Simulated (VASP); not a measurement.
# NdSb: magnetic orders, part 2 of 3

Wanted: the lowest of several collinear orders of NdSb. The start is a cell from a database of measured crystal structures.

VASP 6.6.1, plane waves and PAW; the level of theory is named at each step.

Still holding for the runs below: DFT+U on an f shell has many metastable occupations, and no search among them was made.

So far. Step 2 (Magnetic order, 2 atoms, start order ferro): The largest moment at the end is 2.88 μB, and the moments of the cell sum to 3.04 μB.

## 3. Magnetic order, 4 atoms, start order antiferro q=(0,0,1/2)

This step: PBE, DFT+U (Nd f 6 eV), spin-polarised, from moments of both signs; plane waves and PAW (Nd, Sb) (VASP 6.6.1).

System of this step: NdSb. The structure is cubic, space group Fm-3m (No. 225). Conventional cell: a = 6.338 Å, b = 6.338 Å, c = 6.338 Å, α = 90.00°, β = 90.00°, γ = 90.00°. Nearest to Nd lie 6 Sb at 3.17 Å. Nearest to Sb lie 6 Nd at 3.17 Å. Farther neighbours are not listed.

INCAR reads:

```
SYSTEM = NdSb
PREC = Accurate
ENCUT = 410
EDIFF = 1E-06
NELM = 150
ISMEAR = -1
SIGMA = 0.15
LREAL = .FALSE.
ALGO = Normal
GGA = PE
NBANDS = 30
ISPIN = 2
MAGMOM = 3 -3 0 0
LDAU = .TRUE.
LDAUTYPE = 2
LDAUL = 3 -1
LDAUU = 6 0
LDAUJ = 0 0
LDAUPRINT = 1
LASPH = .TRUE.
LMAXMIX = 6
AMIX = 0.2
BMIX = 1E-04
AMIX_MAG = 0.8
BMIX_MAG = 1E-04
LORBIT = 11
LWAVE = .FALSE.
LCHARG = .TRUE.
KPAR = 4
```

POSCAR reads:

```
NdSb
1.0
    0.0000000000      3.1690000000      3.1690000000
    3.1690000000      0.0000000000      3.1690000000
    6.3380000000      6.3380000000      0.0000000000
Nd Sb
2 2
Direct
    0.0000000000      0.0000000000      0.0000000000
    0.0000000000      0.0000000000      0.5000000000
    0.5000000000      0.5000000000      0.2500000000
    0.5000000000      0.5000000000      0.7500000000
```

KPOINTS reads:

```
Automatic mesh
0
Gamma
12 12 6
0 0 0
```

PAW data sets: Nd and Sb (PBE family, release 64).

The run is started by

```
> mpirun -np 4 vasp_std
```

What it wrote:

```text
[banner, memory and clock lines left out]
running    4 mpi-ranks, on    1 nodes
 distrk:  each k-point on    1 cores,    4 groups
 distr:  one band on    1 cores,    1 groups

 POSCAR found type information on POSCAR NdSb
 POSCAR found :  2 types and       4 ions
 LDA part: xc-table for (Slater+PW92), standard interpolation
|                                                                             |
|           W    W    AA    RRRRR   N    N  II  N    N   GGGG   !!!           |
|           W    W   A  A   R    R  NN   N  II  NN   N  G    G  !!!           |
|           W    W  A    A  R    R  N N  N  II  N N  N  G       !!!           |
|           W WW W  AAAAAA  RRRRR   N  N N  II  N  N N  G  GGG   !            |
|           WW  WW  A    A  R   R   N   NN  II  N   NN  G    G                |
|           W    W  A    A  R    R  N    N  II  N    N   GGGG   !!!           |
|                                                                             |
|     Your reciprocal lattice and k-lattice belong to different lattice       |
|     classes:                                                                |
|                                                                             |
|        The reciprocal lattice is rhombohedral (trigonal),                   |
|        whereas your k-lattice is body-centered cubic.                       |
|                                                                             |
|     Results are often still useful ...                                      |
|                                                                             |

 POSCAR, INCAR and KPOINTS ok, starting setup
 FFT: planning ... GRIDC
 FFT: planning ... GRID_SOFT
 FFT: planning ... GRID
 WAVECAR not read
 entering main loop
       N       E                     dE             d eps       ncg     rms          rms(c)
DAV:   1     0.420229655468E+03    0.42023E+03   -0.11047E+04 12768   0.201E+03
DAV:   2     0.610591702618E+02   -0.35917E+03   -0.34904E+03 16670   0.392E+02
DAV:   3    -0.104371272549E+02   -0.71496E+02   -0.68812E+02 22000   0.226E+02
DAV:   4    -0.161080472243E+02   -0.56709E+01   -0.53548E+01 22422   0.692E+01
DAV:   5    -0.169901807139E+02   -0.88213E+00   -0.82869E+00 22352   0.163E+01    0.489E+01
DAV:   6    -0.299799299726E+02   -0.12990E+02   -0.21438E+02 20970   0.116E+02    0.859E+01
DAV:   7    -0.138779614592E+02    0.16102E+02   -0.55871E+01 22460   0.997E+01    0.429E+01
DAV:   8    -0.148974638171E+02   -0.10195E+01   -0.62536E+00 21774   0.195E+01    0.406E+01
DAV:   9    -0.176160463370E+02   -0.27186E+01   -0.37824E+00 23208   0.198E+01    0.308E+01
DAV:  10    -0.187891955039E+02   -0.11731E+01   -0.18901E+01 22344   0.636E+01    0.191E+01
DAV:  11    -0.212525508709E+02   -0.24634E+01   -0.10904E+00 23466   0.121E+01    0.108E+01
DAV:  12    -0.232602454839E+02   -0.20077E+01   -0.75698E-01 20400   0.151E+01    0.826E+00
DAV:  13    -0.233296222117E+02   -0.69377E-01   -0.93705E-02 23308   0.545E+00    0.848E+00
DAV:  14    -0.234025926053E+02   -0.72970E-01   -0.17841E-02 20998   0.338E+00    0.762E+00
DAV:  15    -0.232960416514E+02    0.10655E+00   -0.91767E-02 21054   0.669E+00    0.655E+00
DAV:  16    -0.232662017331E+02    0.29840E-01   -0.37898E-02 23210   0.335E+00    0.668E+00
DAV:  17    -0.232623805365E+02    0.38212E-02   -0.37114E-03 21728   0.685E-01    0.656E+00
DAV:  18    -0.232698933073E+02   -0.75128E-02   -0.18221E-03 22880   0.768E-01    0.639E+00
DAV:  19    -0.232655121623E+02    0.43811E-02   -0.11445E-02 22040   0.295E+00    0.577E+00
DAV:  20    -0.232440418859E+02    0.21470E-01   -0.46369E-01 21608   0.174E+01    0.248E+00
DAV:  21    -0.232628275315E+02   -0.18786E-01   -0.50402E-02 20120   0.156E+00    0.345E+00
DAV:  22    -0.232654234077E+02   -0.25959E-02   -0.71126E-03 20952   0.821E-01    0.335E+00
DAV:  23    -0.232736835754E+02   -0.82602E-02   -0.21275E-03 22484   0.114E+00    0.325E+00
DAV:  24    -0.233053721932E+02   -0.31689E-01   -0.11851E-02 22520   0.463E+00    0.242E+00
DAV:  25    -0.232527538474E+02    0.52618E-01   -0.81700E-03 21882   0.554E+00    0.307E+00
DAV:  26    -0.232137576630E+02    0.38996E-01   -0.98981E-03 23280   0.491E+00    0.354E+00
DAV:  27    -0.231456554851E+02    0.68102E-01   -0.18912E-02 22074   0.695E+00    0.351E+00
DAV:  28    -0.231394716598E+02    0.61838E-02   -0.62924E-03 23000   0.218E+00    0.381E+00
DAV:  29    -0.231378926257E+02    0.15790E-02   -0.70256E-04 22540   0.889E-01    0.364E+00
DAV:  30    -0.230882332454E+02    0.49659E-01   -0.17574E-02 22026   0.922E+00    0.312E+00
[...]
DAV:  53    -0.231384716170E+02   -0.30086E-03   -0.28061E-04 22856   0.794E-01    0.102E+00
DAV:  54    -0.231385679330E+02   -0.96316E-04   -0.44163E-04 23326   0.979E-01    0.658E-01
DAV:  55    -0.231387434670E+02   -0.17553E-03   -0.34033E-04 23520   0.328E-01    0.575E-01
DAV:  56    -0.231387264405E+02    0.17026E-04   -0.79190E-05 23418   0.236E-01    0.452E-01
DAV:  57    -0.231387379578E+02   -0.11517E-04   -0.12742E-05 20810   0.658E-02    0.407E-01
DAV:  58    -0.231386747700E+02    0.63188E-04   -0.57824E-05 22454   0.309E-01    0.167E-01
DAV:  59    -0.231386756110E+02   -0.84099E-06   -0.81872E-05 21938   0.177E-01    0.855E-02
DAV:  60    -0.231386826069E+02   -0.69959E-05   -0.15431E-05 23452   0.112E-01    0.378E-02
DAV:  61    -0.231386864861E+02   -0.38792E-05   -0.23080E-05 22464   0.944E-02    0.142E-02
DAV:  62    -0.231386880155E+02   -0.15294E-05   -0.54846E-06 18854   0.564E-02    0.262E-02
DAV:  63    -0.231386896244E+02   -0.16088E-05   -0.10602E-05 21680   0.551E-02    0.173E-02
DAV:  64    -0.231386901776E+02   -0.55324E-06   -0.82600E-07 10416   0.285E-02
   1 F= -.23138690E+02 E0= -.23079584E+02  d E =-.118212E+00  mag=    -0.0000
```

The job ended after 17 min (4 MPI ranks of AMD EPYC 7R43, shared host; peak memory 2.3 GiB; 69 min of CPU time).

OUTCAR, selected parts (step 3):

```text
  LATTYP: Found a trigonal (rhomboedric) cell.
 ALAT       =     7.7624329949
 COS(alpha) =     0.8333333333

 Subroutine GETGRP returns: Found 12 space group operations
 (whereof 12 operations were pure point group operations)

The static configuration has the point symmetry D_3d.

 Found     98 irreducible k-points:

   k-points           NKPTS =     98   k-points in BZ     NKDIM =     98   number of bands    NBANDS=     30

   dimension x,y,z NGX =    30 NGY =   30 NGZ =   60
   dimension x,y,z NGXF=    60 NGYF=   60 NGZF=  120

   ENCUT  =  410.0 eV  30.13 Ry    5.49 a.u.   7.40  7.40 14.80*2*pi/ulx,y,z

   NELECT =      38.0000    total number of electrons

atom =   1  type =  1  l = 3

 onsite density matrix

spin component  1

  0.6133  0.0003  0.4706  0.0003  0.0002 -0.0003  0.0005
  0.0003  0.0385  0.0002  0.0004  0.0002  0.0000 -0.0003
  0.4706  0.0002  0.3703 -0.0004  0.0004 -0.0004 -0.0002
  0.0003  0.0004 -0.0004  0.9778 -0.0004  0.0000 -0.0003
  0.0002  0.0002  0.0004 -0.0004  0.3703  0.0004 -0.4706
 -0.0003  0.0000 -0.0004  0.0000  0.0004  0.0058 -0.0003
  0.0005 -0.0003 -0.0002 -0.0003 -0.4706 -0.0003  0.6133

spin component  2

  0.0039  0.0000  0.0011 -0.0000 -0.0000  0.0000 -0.0001
  0.0000  0.0005  0.0000  0.0000  0.0000 -0.0000 -0.0000
  0.0011  0.0000  0.0034  0.0000 -0.0000  0.0001  0.0000
 -0.0000  0.0000  0.0000  0.0047  0.0000 -0.0000  0.0000
 -0.0000  0.0000 -0.0000  0.0000  0.0034 -0.0001 -0.0011
  0.0000 -0.0000  0.0001 -0.0000 -0.0001  0.0025  0.0000
 -0.0001 -0.0000  0.0000  0.0000 -0.0011  0.0000  0.0039

 occupancies and eigenvectors

  o =  0.0005  v =  0.0000  0.0000  0.0000  0.0000  0.0000  0.0000  0.0000  0.0001 -1.0000  0.0001  0.0001  0.0001  0.0000 -0.0001      0.0000  0.0000  0.0000  0.0000  0.0000  0.0000  0.0000  0.0000  0.0000  0.0000  0.0000  0.0000  0.0000  0.0000
  o =  0.0025  v =  0.0000  0.0000  0.0000  0.0000  0.0000  0.0000  0.0000 -0.3536 -0.0000  0.4564  0.0000 -0.4564 -0.5774 -0.3536      0.0000  0.0000  0.0000  0.0000  0.0000  0.0000  0.0000  0.0000  0.0000  0.0000  0.0000  0.0000  0.0000  0.0000
  o =  0.0026  v =  0.0000  0.0000  0.0000  0.0000  0.0000  0.0000  0.0000  0.2599  0.0000 -0.3035 -0.0003  0.3179 -0.8161  0.2707      0.0000  0.0000  0.0000  0.0000  0.0000  0.0000  0.0000  0.0000  0.0000  0.0000  0.0000  0.0000  0.0000  0.0000
  o =  0.0026  v =  0.0000  0.0000  0.0000  0.0000  0.0000  0.0000  0.0000 -0.4273  0.0000  0.5696 -0.0225  0.5617  0.0104  0.4205      0.0000  0.0000  0.0000  0.0000  0.0000  0.0000  0.0000  0.0000  0.0000  0.0000  0.0000  0.0000  0.0000  0.0000
  o =  0.0047  v =  0.0000  0.0000  0.0000  0.0000  0.0000  0.0000  0.0000 -0.5137  0.0000 -0.4147 -0.0857  0.4639 -0.0224 -0.5840      0.0000  0.0000  0.0000  0.0000  0.0000  0.0000  0.0000  0.0000  0.0000  0.0000  0.0000  0.0000  0.0000  0.0000
  o =  0.0047  v =  0.0000  0.0000  0.0000  0.0000  0.0000  0.0000  0.0000 -0.3907  0.0000 -0.2796  0.8117 -0.1868 -0.0024  0.2747      0.0000  0.0000  0.0000  0.0000  0.0000  0.0000  0.0000  0.0000  0.0000  0.0000  0.0000  0.0000  0.0000  0.0000
  o =  0.0048  v =  0.0000  0.0000  0.0000  0.0000  0.0000  0.0000  0.0000 -0.4564 -0.0002 -0.3536 -0.5774 -0.3536  0.0000  0.4564      0.0000  0.0000  0.0000  0.0000  0.0000  0.0000  0.0000  0.0000  0.0000  0.0000  0.0000  0.0000  0.0000  0.0000
  o =  0.0057  v =  0.2393 -0.0000 -0.3099  0.0000  0.3361 -0.8163  0.2596  0.0000  0.0000  0.0000  0.0000  0.0000  0.0000  0.0000      0.0000  0.0000  0.0000  0.0000  0.0000  0.0000  0.0000  0.0000  0.0000  0.0000  0.0000  0.0000  0.0000  0.0000
  o =  0.0057  v = -0.4390 -0.0000  0.5662  0.0007  0.5511  0.0191  0.4273  0.0000  0.0000  0.0000  0.0000  0.0000  0.0000  0.0000      0.0000  0.0000  0.0000  0.0000  0.0000  0.0000  0.0000  0.0000  0.0000  0.0000  0.0000  0.0000  0.0000  0.0000
  o =  0.0060  v =  0.3536 -0.0000 -0.4564 -0.0000  0.4564  0.5774  0.3536  0.0000  0.0000  0.0000  0.0000  0.0000  0.0000  0.0000      0.0000  0.0000  0.0000  0.0000  0.0000  0.0000  0.0000  0.0000  0.0000  0.0000  0.0000  0.0000  0.0000  0.0000
  o =  0.0385  v = -0.0003  1.0000 -0.0002 -0.0004 -0.0002 -0.0000  0.0003  0.0000  0.0000  0.0000  0.0000  0.0000  0.0000  0.0000      0.0000  0.0000  0.0000  0.0000  0.0000  0.0000  0.0000  0.0000  0.0000  0.0000  0.0000  0.0000  0.0000  0.0000
  o =  0.9778  v =  0.4564  0.0007  0.3536  0.5774  0.3536 -0.0000 -0.4564  0.0000  0.0000  0.0000  0.0000  0.0000  0.0000  0.0000      0.0000  0.0000  0.0000  0.0000  0.0000  0.0000  0.0000  0.0000  0.0000  0.0000  0.0000  0.0000  0.0000  0.0000
  o =  0.9778  v =  0.4763 -0.0000  0.3683  0.1766 -0.4767 -0.0007  0.6157  0.0000  0.0000  0.0000  0.0000  0.0000  0.0000  0.0000      0.0000  0.0000  0.0000  0.0000  0.0000  0.0000  0.0000  0.0000  0.0000  0.0000  0.0000  0.0000  0.0000  0.0000
  o =  0.9778  v =  0.4357  0.0000  0.3381 -0.7972  0.1510 -0.0002 -0.1938  0.0000  0.0000  0.0000  0.0000  0.0000  0.0000  0.0000      0.0000  0.0000  0.0000  0.0000  0.0000  0.0000  0.0000  0.0000  0.0000  0.0000  0.0000  0.0000  0.0000  0.0000

atom =   2  type =  1  l = 3

 onsite density matrix

spin component  1

spin component  2

  0.6133  0.0003  0.4706  0.0003  0.0002 -0.0003  0.0005
  0.0003  0.0385  0.0002  0.0004  0.0002  0.0000 -0.0003
  0.4706  0.0002  0.3703 -0.0004  0.0004 -0.0004 -0.0002
[...]
o =  0.0047  v = -0.1879 -0.0000 -0.1182  0.7909 -0.3363  0.0056  0.4605  0.0000  0.0000  0.0000  0.0000  0.0000  0.0000  0.0000      0.0000  0.0000  0.0000  0.0000  0.0000  0.0000  0.0000  0.0000  0.0000  0.0000  0.0000  0.0000  0.0000  0.0000
  o =  0.0048  v = -0.4564 -0.0002 -0.3536 -0.5774 -0.3536 -0.0000  0.4564  0.0000  0.0000  0.0000  0.0000  0.0000  0.0000  0.0000      0.0000  0.0000  0.0000  0.0000  0.0000  0.0000  0.0000  0.0000  0.0000  0.0000  0.0000  0.0000  0.0000  0.0000
  o =  0.0057  v =  0.0000  0.0000  0.0000  0.0000  0.0000  0.0000  0.0000  0.3766  0.0000 -0.4870 -0.0002  0.1243 -0.7723  0.0954      0.0000  0.0000  0.0000  0.0000  0.0000  0.0000  0.0000  0.0000  0.0000  0.0000  0.0000  0.0000  0.0000  0.0000
  o =  0.0057  v =  0.0000  0.0000  0.0000  0.0000  0.0000  0.0000  0.0000 -0.3289 -0.0000  0.4237  0.0007  0.6334 -0.2650  0.4908      0.0000  0.0000  0.0000  0.0000  0.0000  0.0000  0.0000  0.0000  0.0000  0.0000  0.0000  0.0000  0.0000  0.0000
  o =  0.0060  v =  0.0000  0.0000  0.0000  0.0000  0.0000  0.0000  0.0000  0.3536  0.0000 -0.4564 -0.0000  0.4564  0.5774  0.3536      0.0000  0.0000  0.0000  0.0000  0.0000  0.0000  0.0000  0.0000  0.0000  0.0000  0.0000  0.0000  0.0000  0.0000
  o =  0.0385  v =  0.0000  0.0000  0.0000  0.0000  0.0000  0.0000  0.0000 -0.0003  1.0000 -0.0002 -0.0004 -0.0002 -0.0000  0.0003      0.0000  0.0000  0.0000  0.0000  0.0000  0.0000  0.0000  0.0000  0.0000  0.0000  0.0000  0.0000  0.0000  0.0000
  o =  0.9778  v =  0.0000  0.0000  0.0000  0.0000  0.0000  0.0000  0.0000  0.4564  0.0007  0.3536  0.5774  0.3536  0.0000 -0.4564      0.0000  0.0000  0.0000  0.0000  0.0000  0.0000  0.0000  0.0000  0.0000  0.0000  0.0000  0.0000  0.0000  0.0000
  o =  0.9778  v =  0.0000  0.0000  0.0000  0.0000  0.0000  0.0000  0.0000 -0.6304 -0.0000 -0.4882  0.2464  0.3370  0.0007 -0.4359      0.0000  0.0000  0.0000  0.0000  0.0000  0.0000  0.0000  0.0000  0.0000  0.0000  0.0000  0.0000  0.0000  0.0000
  o =  0.9778  v =  0.0000  0.0000  0.0000  0.0000  0.0000  0.0000  0.0000  0.1386 -0.0000  0.1082 -0.7784  0.3694  0.0002 -0.4761      0.0000  0.0000  0.0000  0.0000  0.0000  0.0000  0.0000  0.0000  0.0000  0.0000  0.0000  0.0000  0.0000  0.0000

 E-fermi :   5.4765

 spin component 1
 k-point     1 :       0.0000    0.0000    0.0000
  band No.  band energies     occupation
    ...
     12       0.6926      1.00000
     13       0.7193      1.00000
     14       1.8013      1.00000
     15       3.7265      0.99999
     16       3.7265      0.99999
     17       5.9114      0.05217
     18       6.2054      0.00770
     19       6.2123      0.00735
     20       6.2123      0.00735
     21       6.6234      0.00048
    ...

 k-point     2 :       0.0833    0.0000    0.0000
  band No.  band energies     occupation
    ...
     12       0.6941      1.00000
     13       0.7169      1.00000
     14       1.9249      1.00000
     15       3.7193      0.99999
     16       3.7945      0.99999
     17       5.5044      0.45367
     18       5.7280      0.15753
     19       5.7320      0.15401
     20       5.9173      0.05026
     21       6.7448      0.00021
    ...

 k-point     3 :       0.1667    0.0000    0.0000
  band No.  band energies     occupation
    ...
     15       3.7162      0.99999
     16       3.9898      0.99995
     17       4.4870      0.99864
     18       5.0672      0.93869
     19       5.0728      0.93651
     20       5.9238      0.04824
     21       6.8007      0.00015
     22       6.8414      0.00011
     23       6.9322      0.00006
     24       7.0102      0.00004
    ...

 k-point     4 :       0.2500    0.0000    0.0000
  band No.  band energies     occupation
    ...
     15       3.4949      1.00000
     16       3.7784      0.99999
     17       4.2671      0.99968
     18       4.5041      0.99847
     19       4.5340      0.99814
     20       5.9362      0.04457
     21       6.5679      0.00069
     22       6.8608      0.00010
     23       6.9541      0.00005
     24       6.9861      0.00004
    ...

  Total        1.1370173      1.1370173      1.1370173      0.0130603     -0.0130603     -0.0130603
  in kB       14.3103732     14.3103732     14.3103732      0.1643749     -0.1643749     -0.1643749
  external PRESSURE =      14.3103732 kB  Pullay stress =       0.0000000 kB

  energy-cutoff  :      410.00
  volume of cell :      127.30
      direct lattice vectors                 reciprocal lattice vectors
     0.000000000  3.169000000  3.169000000    -0.157778479  0.157778479  0.157778479
     3.169000000  0.000000000  3.169000000     0.157778479 -0.157778479  0.157778479
     6.338000000  6.338000000  0.000000000     0.078889240  0.078889240 -0.078889240

 POSITION                                       TOTAL-FORCE (eV/Angst)
 -----------------------------------------------------------------------------------
      0.00000      0.00000      0.00000        -0.000000     -0.000000     -0.000000
      3.16900      3.16900      0.00000        -0.000000      0.000000     -0.000000
      3.16900      3.16900      3.16900        -0.000000     -0.000000      0.000000
      6.33800      6.33800      3.16900         0.000000      0.000000     -0.000000
 -----------------------------------------------------------------------------------
    total drift:                               -0.000000      0.000000      0.000000

  FREE ENERGIE OF THE ION-ELECTRON SYSTEM (eV)
  ---------------------------------------------------
  free  energy   TOTEN  =       -23.1386901776 eV

  energy  without entropy=      -23.0204786469  energy(sigma->0) =      -23.07958441

 total charge
# of ion       s       p       d       f       tot
--------------------------------------------------
    1        1.972   5.361   0.582   3.009  10.924
    2        1.972   5.361   0.582   3.009  10.924
    3        1.125   1.420   0.013   0.000   2.558
    4        1.125   1.420   0.013   0.000   2.558
--------------------------------------------------
tot          6.195  13.561   1.191   6.017  26.964

 magnetization (x)
# of ion       s       p       d       f       tot
--------------------------------------------------
    1       -0.014  -0.112   0.063   2.965   2.902
    2        0.014   0.112  -0.063  -2.965  -2.902
    3        0.000   0.000   0.000   0.000   0.000
    4        0.000   0.000   0.000   0.000   0.000
--------------------------------------------------
tot          0.000   0.000   0.000   0.000   0.000

[... 6 further parts left out ...]
```

The magnetic state follows from one typed start and may not be the lowest.

This step gave:

- electronic cycles: 64
- electrons: 38
- free energy (TOTEN): -23.14 eV
- energy at zero smearing: -23.08 eV
- Fermi energy: 5.476 eV

Spin moment in the PAW sphere by atom:

| atom | spin moment in the PAW sphere (μB) |
| --- | --- |
| Nd1 | 2.90 |
| Nd2 | -2.90 |
| Sb3 | 0.00 |
| Sb4 | 0.00 |

Spin density in the ac plane at fractional y = 0.000, with atoms of Nd within 0.2 Å of it.

Ten even steps from '_' (-4.3 e/Å³) to '@' (4.4 e/Å³), each cell a mean:
```
@@%%++++================++##
++**++++================++++
==++++======================
============================
============================
============================
============================
============================
============================
============================
--======================--::
__::====================--__
__..======================::
==--========================
============================
============================
============================
============================
============================
============================
============================
++======================++++
**++++================++**##
@@##++================++**@@
```
Columns run along a (4.5 Å), rows up along c (9.0 Å). Atoms in or near the plane, at fractional coordinates: Nd at (0.00, 0.00), Nd at (0.00, 0.50).

(Continued in part 3 of 3.)

[Lines on the potential files, build, host, timing and source positions are cut from VASP's logs without a mark.]

[Logs are printed without paths, hosts, clocks, repeated set-up lines and the standing remarks that a program may print on its own settings, such as how far it seeks lower states.]

[Hosts, paths, dates, database ids (printed as entryN), source tags and the programs' standing remarks are cut or masked in the printed files.]

[Runs that stopped without an error message from VASP are left out.]

[In band tables of VASP the shares of atoms and orbitals are scaled to a sum of 1 inside the atoms' spheres.]
